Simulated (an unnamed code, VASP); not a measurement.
# Si18N23 (V_N1): VASP beside the unnamed code, part 2 of 3

One calculation is typed for both programs; each brings its own data sets. How far apart do they land? Of the first pair: The structure shown is the end of the unnamed-code relaxation below.

VASP 6.6.1 and the unnamed code.

So far: The starting structure; the unnamed code: relaxation, PBEsol.

## Step 3: VASP: single point, PBEsol, pair 1

Level of this step: PBEsol, spin-polarised from a ferromagnetic start; plane waves and PAW (Si, N) (VASP).

The same cell, functional and mesh now go to VASP, with its own data sets.

Lines of VASP's logs that name or quote its potential files are left out.

File INCAR:

```
SYSTEM = Si18N23
PREC = Accurate
ENCUT = 520
EDIFF = 1E-06
NELM = 200
ISMEAR = 0
SIGMA = 0.01
LREAL = Auto
ALGO = Normal
GGA = PS
NELECT = 184
NBANDS = 120
ISPIN = 2
MAGMOM = 0 -0 -0 0 0.03 0 0 -0 0 0 0.03 0 -0 -0 -0 0 0 0 0.11 0.12 0.02 0.01 0.04 0.01 0.02 0.03 0.09 0.09 0.01 0 0.01 0.01 0.03 0.07 0.14 0.04 0 0.03 0.05 0.02 0.02
LORBIT = 11
LWAVE = .FALSE.
LCHARG = .FALSE.
ISIF = 2
ISYM = 0
NUPDOWN = 2
LASPH = .TRUE.
GGA_COMPAT = .FALSE.
NCORE = 2
```

File POSCAR:

```
Si18N23
1.0
    7.6244572500      0.0000000000      0.0000000000
   -3.8122286300      6.6029736700      0.0000000000
    0.0000000000      0.0000000000      8.7307673400
Si N
18 23
Direct
    0.2334821286      0.8374766912      0.2480726934
    0.4025694859      0.2352255275      0.0828893163
    0.8252377585      0.5913939613      0.0846531689
    0.1710302252      0.4100555478      0.2460643254
    0.5858073459      0.7640129141      0.2439067988
    0.7676959949      0.1700572069      0.0815915722
    0.2337809715      0.8375867731      0.5838326019
    0.4017971243      0.2358370529      0.4159907272
    0.8932872623      0.5337837487      0.4163715568
    0.1711254212      0.4104524705      0.5861204501
    0.5846884333      0.7640727025      0.5896567628
    0.7486901965      0.1524950480      0.4165585296
    0.2284616047      0.8296778507      0.9156043179
    0.4020366416      0.2353020573      0.7484507481
    0.8254453825      0.5927782395      0.7478164726
    0.1729113076      0.4097386810      0.9158256818
    0.5909787407      0.7646737399      0.9164779232
    0.7681219353      0.1701879039      0.7514934532
    0.3304444928      0.6706919636      0.2493151525
    0.6638030562      0.3287419374      0.0885100490
    0.9714621538      0.6690850741      0.2506085958
    0.2962135386      0.9747955830      0.0817508268
    0.6649647751      0.6919826328      0.0838035736
    0.3292155082      0.3086550227      0.2516081726
    0.0283034238      0.3330613087      0.0820966798
    0.7050212432      0.0226134928      0.2494982243
    0.3299267908      0.6706952758      0.5824077973
    0.6604808329      0.3233960981      0.4173143440
    0.9713896967      0.6702384404      0.5815618969
    0.3035139584      0.9765279541      0.4158012625
    0.3289136413      0.3087399475      0.5798905880
    0.0151086794      0.3604787160      0.4161079191
    0.7047060239      0.0227624321      0.5836995804
    0.3318886855      0.6708428844      0.9158284389
    0.6643181966      0.3296845648      0.7447061358
    0.9654988728      0.6668366714      0.9161086717
    0.2969509668      0.9753636921      0.7498830286
    0.6636140536      0.6911229412      0.7489893602
    0.3333117654      0.3084323886      0.9158745473
    0.0282216161      0.3328320386      0.7500426797
    0.7003206673      0.0263706726      0.9165370668
```

File KPOINTS:

```
Points of the shifted mesh
1
Reciprocal
 0.2500000000  0.2500000000  0.2500000000 1
```

PAW data sets: Si and N (PBE family, release 64).

Started as:

```
$ mpirun -np 8 vasp_std
```

Numbers of over 12 decimals in the logs are rounded to 6 here.

The log of the run:

```text
[banner, memory and clock lines left out]
running    8 mpi-ranks, on    1 nodes
[...]
|                                                                             |
|               ----> ADVICE to this user running VASP <----                  |
|                                                                             |
|     You enforced a specific xc type in the INCAR file but a different       |
|     [... a line on the potential file left out ...]
|     I HOPE YOU KNOW WHAT YOU ARE DOING!                                     |
|                                                                             |

 LDA part: xc-table for (Slater+PW92), standard interpolation
 POSCAR, INCAR and KPOINTS ok, starting setup
[...]
entering main loop
       N       E                     dE             d eps       ncg     rms          rms(c)
DAV:   1     0.841296071924E+03    0.84130E+03   -0.90388E+04   488   0.141E+03
DAV:   2    -0.325404745829E+03   -0.11667E+04   -0.11272E+04   592   0.298E+02
DAV:   3    -0.408145942639E+03   -0.82741E+02   -0.82117E+02   576   0.827E+01
DAV:   4    -0.410016893754E+03   -0.18710E+01   -0.18638E+01   616   0.128E+01
DAV:   5    -0.410061873122E+03   -0.44979E-01   -0.44919E-01   576   0.197E+00BRMIX: very serious problems
 the old and the new charge density differ
 old charge density:   187.00000 new  184.00000
    0.483E+01
DAV:   6    -0.369243866635E+03    0.40818E+02   -0.15945E+02   552   0.305E+01    0.226E+01
DAV:   7    -0.368426800892E+03    0.81707E+00   -0.11884E+01   608   0.997E+00    0.118E+01
DAV:   8    -0.368157612677E+03    0.26919E+00   -0.20765E+00   592   0.596E+00    0.621E+00
DAV:   9    -0.368610173554E+03   -0.45256E+00   -0.53555E+00   576   0.376E+00    0.587E+00
[...]
DAV:  19    -0.368200526156E+03   -0.14175E-04   -0.24977E-05   560   0.121E-02    0.123E-02
DAV:  20    -0.368200527350E+03   -0.11938E-05   -0.51641E-06   472   0.680E-03    0.637E-03
DAV:  21    -0.368200528296E+03   -0.94593E-06   -0.23172E-06   376   0.404E-03
   1 F= -.36820053E+03 E0= -.36820053E+03  d E =-.151136E-12  mag=     2.0000
```

Hardware: 8 MPI ranks of Intel Xeon Platinum 8259CL at 2.50GHz (Skylake/Cascade Lake), shared host.

OUTCAR, selected parts (step 3):

```text
  Total      -33.6524957    -19.0514452    -34.3676230      3.9501571     -0.1662035      0.1727555
  in kB     -122.6667746    -69.4444583   -125.2734862     14.3987251     -0.6058288      0.6297115
  external PRESSURE =    -105.7949064 kB  Pullay stress =       0.0000000 kB

 POSITION                                       TOTAL-FORCE (eV/Angst)
 -----------------------------------------------------------------------------------
     -1.41248      5.52984      2.16586         0.006900     -0.004618      0.002164
      2.17264      1.55319      0.72369        -0.002129      0.001060      0.004714
      4.03746      3.90496      0.73909        -0.004570      0.002771      0.002807
     -0.25921      2.70759      2.14833        -0.000483      0.001787      0.008290
      1.55387      5.04476      2.12949         0.012972     -0.001125      0.017583
      5.20497      1.12288      0.71236         0.000706     -0.006242      0.008983
     -1.41062      5.53056      5.09731         0.005506     -0.002872     -0.002719
      2.16442      1.55723      3.63192         0.015167      0.004455     -0.000591
      4.77592      3.52456      3.63524        -0.004178     -0.004493     -0.000071
     -0.26000      2.71021      5.11728        -0.000017      0.000335     -0.008610
      1.54511      5.04515      5.14816         0.014144      0.003026     -0.018464
      5.12701      1.00692      3.63688         0.007022      0.001193     -0.000011
     -1.42103      5.47834      7.99393         0.000047      0.001073     -0.001395
      2.16829      1.55369      6.53455        -0.001278     -0.001188     -0.005016
[...]
-----------------------------------------------------------------------------------
    total drift:                               -0.007337     -0.012316     -0.008654

  FREE ENERGIE OF THE ION-ELECTRON SYSTEM (eV)
  ---------------------------------------------------
  free  energy   TOTEN  =      -368.2005282960 eV

  energy  without entropy=     -368.2005282960  energy(sigma->0) =     -368.20052830

 magnetization (x)
# of ion       s       p       d       tot
------------------------------------------
    1       -0.001  -0.000   0.000  -0.001
    2       -0.001  -0.002   0.000  -0.003
    3       -0.001  -0.002   0.000  -0.002
    4       -0.001  -0.001   0.000  -0.001
    5        0.021   0.061   0.000   0.083
    6       -0.000   0.002   0.000   0.002
    7       -0.000   0.000   0.000  -0.000
    8       -0.000  -0.001   0.000  -0.001
    9       -0.000  -0.001   0.000  -0.001
   10       -0.001  -0.001   0.000  -0.001
   11        0.022   0.063   0.000   0.085
   12       -0.001   0.000   0.000  -0.001
   13       -0.001  -0.001   0.000  -0.002
[...]
--------------------------------------------------
tot          0.075   1.092   0.000   1.167

[... 3 further parts left out ...]
[key lines of the parts left out:]
E-fermi :   5.8790
```

The run ends at a pressure of -10.58 GPa, with forces up to 0.027 eV/Å.

## Step 4: Comparison

Known differences besides the potentials themselves: VASP starts from the moments at which the unnamed code ended; fixed occupations in the unnamed code, narrow Gaussian smearing in VASP; the cutoff is 420 eV in the unnamed code and 520 eV in VASP (PREC = Accurate, projectors in real space); the unnamed code makes its cores anew for this functional, VASP keeps those of its PBE data sets; site moments are counted in spheres of each program's own size. Total energies have different zeros and are not compared.

The two programs side by side:

| quantity | unnamed code | VASP | difference |
| --- | --- | --- | --- |
| total moment, fixed by the input (μB) | 2.00 | 2.00 | 0.00 |
| moment on N35 (μB) | 0.14 | 0.15 | 0.00 |
| moment on N20 (μB) | 0.12 | 0.12 | 0.00 |
| moment on N19 (μB) | 0.11 | 0.12 | -0.01 |
| moment on N28 (μB) | 0.09 | 0.09 | -0.01 |
| moment on N27 (μB) | 0.09 | 0.09 | 0.00 |
| moment on Si11 (μB) | 0.03 | 0.09 | -0.05 |
| moment on Si5 (μB) | 0.03 | 0.08 | -0.05 |
| moment on N34 (μB) | 0.07 | 0.07 | 0.00 |

The largest component of a force difference here is 30 meV/Å. The cell carries a charge of +3 e against a uniform background, so its pressure also hangs on how the neutralising background is counted, and in a defect's cell a gap may be the spacing between its levels.

## Step 5: unnamed code: single point, PBEsol, pair 2

A single point takes one fixed geometry, so differences don't come from the geometry; what else differs is listed under the comparison.

The cell is taken from a series of runs on this material, whose earlier steps may have relaxed, scaled, displaced or heated it; both programs get it as it stands.

File input.yaml:

```yaml
crystal:
  checkpoint: "../qp3_M2.relax.run"
  host: checkpoint
total_charge: 3
basis:
  ecutwfc: 420
  xc_grid: 2
hamiltonian:
  xc: pbesol
  pseudopotentials: { kind: paw, paw: { folder: soft_1 }, xc_functional: pbe }
kpoints:
  mp_grid: { grid: [2, 2, 2], shift: [0.5, 0.5, 0.5] }
magnetization:
  spin_polarized: true
  initial_magnetization: 2
  spin_locking: { lock_magnetization: hard }
scf:
  occupations: { method: fermi_dirac, width: 0.01 }
  max_iter: 100
output:
  forces: true
  eigenvalues: true
  charged_corrections:
    epsilon: [4.29, 4.29, 4.37]
    static_epsilon: [8.29, 8.29, 8.25]
    defect_position: [0.669991, 0.699607, 0.416667]
  eigenstates: { localisation: true }
  populations: true
  efg: {}
checkpoint:
  read: "../qp3_M2.relax.run"
  write: "../qp3_M2.point.run"
  compress: false
  write_wavefunctions: false
  write_every: 100000
```

Started as:

```
$ dft run input.yaml --threads 4 --pin off --max-ram 7536MiB --backend cpu --events-out ev --progress --plain --runs-dir out
```

The log of the run:

```text
crystal.checkpoint: the structure is that of <dir>, a `relax` run, at its step 15: its result, under pbesol at a charge of 3 e; 41 atoms read, 0 with a starting moment; crystal.structure_sha256 for this input is
[...]
Crystal: 41 atoms, lattice volume = 439.543 Å³
Basis set: ecut = 420 eV, 8663 PW (Γ), exchange–correlation on 108×108×120 points (8 copies of the dense FFT grid, shifted against one another)
Bands: 134, of which v1, the nominal top of the filled ones, is band 92 counted from 1 (91 counted from 0)
Symmetry: 1 space group operations
[...]
--- Löwdin populations: 41 sites ---
  site symbol       q [e]    m [muB]
     0     Si      2.5964     0.0004
     1     Si      2.5955    -0.0051
     2     Si      2.5897    -0.0058
     3     Si      2.6046    -0.0031
     4     Si      2.7862     0.2736
     5     Si      2.5952     0.0001
     6      N      5.8209     0.1294
     7      N      5.8184     0.1483
[...]
37      N      5.8384     0.0495
    38      N      5.8445     0.0615
    39      N      5.8535     0.0444
    40      N      5.8490     0.0493
  spilling = 0.013784 (of n_electrons = 184.000000)
```

Run time: 38 s. Hardware: 4 threads of Arm Neoverse V1, shared host; peak memory 1.5 GiB.

## Step 6: VASP: single point, PBEsol, pair 2

The same cell, functional, mesh and smearing now go to VASP, with its own data sets.

File INCAR:

```
SYSTEM = Si18N23
PREC = Accurate
ENCUT = 520
EDIFF = 1E-06
NELM = 200
ISMEAR = -1
SIGMA = 0.01
LREAL = Auto
ALGO = Normal
GGA = PS
NELECT = 184
NBANDS = 120
ISPIN = 2
MAGMOM = 0 -0 -0 -0 0.04 0 0 0 0 -0 0.03 0 -0 -0 -0 -0 0 0 0.08 0.1 0.02 0.03 0.04 0.02 0.03 0.04 0.08 0.06 0.02 0.01 0.02 0.01 0.04 0.06 0.11 0.05 0.03 0.04 0.04 0.03 0.03
LORBIT = 11
LWAVE = .FALSE.
LCHARG = .FALSE.
ISIF = 2
ISYM = 0
NUPDOWN = 2
LASPH = .TRUE.
GGA_COMPAT = .FALSE.
KPAR = 4
```

Edit POSCAR of step 3 so:

```diff
@@ -2,5 +2,5 @@
 1.0
-    7.6244572500      0.0000000000      0.0000000000
-   -3.8122286300      6.6029736700      0.0000000000
-    0.0000000000      0.0000000000      8.7307673400
+    7.6244572548      0.0000000000      0.0000000000
+   -3.8122286274      6.6029736727      0.0000000000
+    0.0000000000      0.0000000000      8.7307673276
 Si N
```

File KPOINTS:

```
Points of the shifted mesh
8
Reciprocal
 0.2500000000  0.2500000000  0.2500000000 1
 0.2500000000  0.2500000000  0.7500000000 1
 0.2500000000  0.7500000000  0.2500000000 1
 0.2500000000  0.7500000000  0.7500000000 1
 0.7500000000  0.2500000000  0.2500000000 1
 0.7500000000  0.2500000000  0.7500000000 1
 0.7500000000  0.7500000000  0.2500000000 1
 0.7500000000  0.7500000000  0.7500000000 1
```

Started as:

```
$ mpirun -np 8 vasp_std
```

The log of the run:

```text
[banner, memory and clock lines left out]
running    8 mpi-ranks, on    1 nodes
[...]
|                                                                             |
|           W    W    AA    RRRRR   N    N  II  N    N   GGGG   !!!           |
|           W    W   A  A   R    R  NN   N  II  NN   N  G    G  !!!           |
|           W    W  A    A  R    R  N N  N  II  N N  N  G       !!!           |
|           W WW W  AAAAAA  RRRRR   N  N N  II  N  N N  G  GGG   !            |
|           WW  WW  A    A  R   R   N   NN  II  N   NN  G    G                |
|           W    W  A    A  R    R  N    N  II  N    N   GGGG   !!!           |
|                                                                             |
|     For optimal performance we recommend to set                             |
|       NCORE = 2 up to number-of-cores-per-socket                            |
|     NCORE specifies how many cores store one orbital (NPAR=cpu/NCORE).      |
|     This setting can greatly improve the performance of VASP for DFT.       |
[...]
DAV:   5    -0.410032662090E+03   -0.44842E-01   -0.44780E-01  4704   0.195E+00BRMIX: very serious problems
 the old and the new charge density differ
 old charge density:   187.00000 new  184.00000
BRMIX: very serious problems
 the old and the new charge density differ
 old charge density:   187.00000 new  184.00000
BRMIX: very serious problems
 the old and the new charge density differ
 old charge density:   187.00000 new  184.00000
BRMIX: very serious problems
 the old and the new charge density differ
 old charge density:   187.00000 new  184.00000
    0.483E+01
DAV:   6    -0.369131239604E+03    0.40901E+02   -0.15743E+02  4472   0.303E+01    0.222E+01
DAV:   7    -0.368407094660E+03    0.72414E+00   -0.85867E+00  4856   0.770E+00    0.104E+01
DAV:   8    -0.368113077363E+03    0.29402E+00   -0.85475E-01  4608   0.318E+00    0.426E+00
DAV:   9    -0.368139637626E+03   -0.26560E-01   -0.45043E-01  4776   0.149E+00    0.197E+00
[...]
DAV:  18    -0.368112843251E+03   -0.64138E-05   -0.93761E-06  4472   0.849E-03    0.598E-03
DAV:  19    -0.368112845089E+03   -0.18378E-05   -0.16761E-06  3248   0.431E-03    0.369E-03
DAV:  20    -0.368112845895E+03   -0.80567E-06   -0.13583E-06  2944   0.327E-03
   1 F= -.36811285E+03 E0= -.36810954E+03  d E =-.661580E-02  mag=     2.0000
```

OUTCAR, selected parts (step 6):

```text
  Total      -35.7632014    -21.7736619    -30.6984316      2.6169924      0.2396097      0.1407530
  in kB     -130.3605116    -79.3672153   -111.8989101      9.5392037      0.8734018      0.5130590
  external PRESSURE =    -107.2088790 kB  Pullay stress =       0.0000000 kB

 POSITION                                       TOTAL-FORCE (eV/Angst)
 -----------------------------------------------------------------------------------
     -1.41248      5.52984      2.16586         0.007047     -0.330460      0.063985
      2.17264      1.55319      0.72369         0.049018      0.238073     -0.010117
      4.03746      3.90496      0.73909        -0.079805     -0.161892      0.047255
     -0.25921      2.70759      2.14833         0.028439      0.159865      0.038350
      1.55387      5.04476      2.12949        -0.083542     -0.157348     -0.059184
      5.20497      1.12288      0.71236        -0.012282      0.277359      0.073571
     -1.41062      5.53056      5.09731        -0.088367     -0.272577     -0.126161
      2.16442      1.55723      3.63192         0.175643      0.165514     -0.049227
      4.77592      3.52456      3.63524        -0.065905     -0.227115     -0.016382
     -0.26000      2.71021      5.11728        -0.015527      0.066055     -0.076654
      1.54511      5.04515      5.14816         0.002088     -0.089218     -0.021497
      5.12701      1.00692      3.63688        -0.014113      0.400386     -0.010591
     -1.42103      5.47834      7.99393        -0.001680     -0.261178      0.073501
      2.16829      1.55369      6.53455         0.175166      0.327695      0.101504
[...]
-----------------------------------------------------------------------------------
    total drift:                               -0.007357     -0.012309     -0.008627

  FREE ENERGIE OF THE ION-ELECTRON SYSTEM (eV)
  ---------------------------------------------------
  free  energy   TOTEN  =      -368.1128458946 eV

  energy  without entropy=     -368.1062300926  energy(sigma->0) =     -368.10953799

 magnetization (x)
# of ion       s       p       d       tot
------------------------------------------
    1       -0.000  -0.000   0.000  -0.000
    2       -0.001  -0.002   0.000  -0.003
    3       -0.001  -0.002   0.000  -0.003
    4       -0.001  -0.001   0.000  -0.002
    5        0.021   0.065   0.000   0.086
    6        0.000   0.001   0.000   0.001
    7       -0.000  -0.000   0.000  -0.000
    8       -0.000  -0.000   0.000  -0.001
    9       -0.000  -0.001   0.000  -0.001
   10       -0.001  -0.001   0.000  -0.002
   11        0.021   0.064   0.000   0.085
   12        0.000   0.001   0.000   0.001
   13       -0.001  -0.002   0.000  -0.003
[...]
--------------------------------------------------
tot          0.074   1.103   0.000   1.177

[... 2 further parts left out ...]
```

The run ends at a pressure of -10.72 GPa, with forces up to 0.40 eV/Å.

## Step 7: Differences

Both answers:

| quantity | unnamed code | VASP | difference |
| --- | --- | --- | --- |
| total moment, fixed by the input (μB) | 2.00 | 2.00 | 0.00 |
| moment on N35 (μB) | 0.11 | 0.11 | 0.00 |
| moment on N20 (μB) | 0.10 | 0.10 | 0.00 |
| moment on N19 (μB) | 0.09 | 0.09 | 0.00 |
| moment on Si5 (μB) | 0.04 | 0.09 | -0.05 |
| moment on N27 (μB) | 0.08 | 0.09 | -0.01 |
| moment on Si11 (μB) | 0.03 | 0.09 | -0.05 |
| moment on N34 (μB) | 0.06 | 0.07 | 0.00 |
| moment on N28 (μB) | 0.06 | 0.07 | 0.00 |

Forces on 10 of the 41 atoms, those with the largest forces and the largest differences (eV/Å; atoms numbered as in POSCAR):

| atom | unnamed code x, y, z | VASP x, y, z |
| --- | --- | --- |
| Si1 | 0.001, -0.325, 0.063 | 0.007, -0.330, 0.064 |
| Si6 | -0.013, 0.284, 0.064 | -0.012, 0.277, 0.074 |
| Si7 | -0.094, -0.268, -0.124 | -0.088, -0.273, -0.126 |
| Si12 | -0.021, 0.399, -0.011 | -0.014, 0.400, -0.011 |
| Si14 | 0.176, 0.328, 0.107 | 0.175, 0.328, 0.102 |
| Si15 | -0.041, -0.287, -0.079 | -0.044, -0.284, -0.084 |
| Si18 | -0.142, 0.317, -0.067 | -0.142, 0.310, -0.074 |
| N19 | -0.025, 0.010, -0.006 | -0.049, 0.007, 0.000 |
| N27 | -0.027, 0.003, 0.036 | -0.051, 0.000, 0.031 |
| N28 | 0.112, -0.003, -0.041 | 0.081, -0.006, -0.042 |

The forces differ by 7.5 meV/Å r.m.s., which is 6.5 % of the r.m.s. force of 0.115 eV/Å (both taken over all components). The cell carries a charge of +3 e against a uniform background, so its pressure also hangs on how the neutralising background is counted, and in a defect's cell a gap may be the spacing between its levels.

(Continued in part 3 of 3.)

[Lines on the potential files, build, host, timing and source positions are cut from VASP's logs without a mark.]

[Logs are printed without paths, hosts, clocks, repeated set-up lines and the standing remarks that a program may print on its own settings, such as how far it seeks lower states.]

[Hosts, paths, dates, database ids (printed as entryN), source tags and the programs' standing remarks are cut or masked in the printed files.]

[VASP runs that did not converge can be left out without a line of their own.]
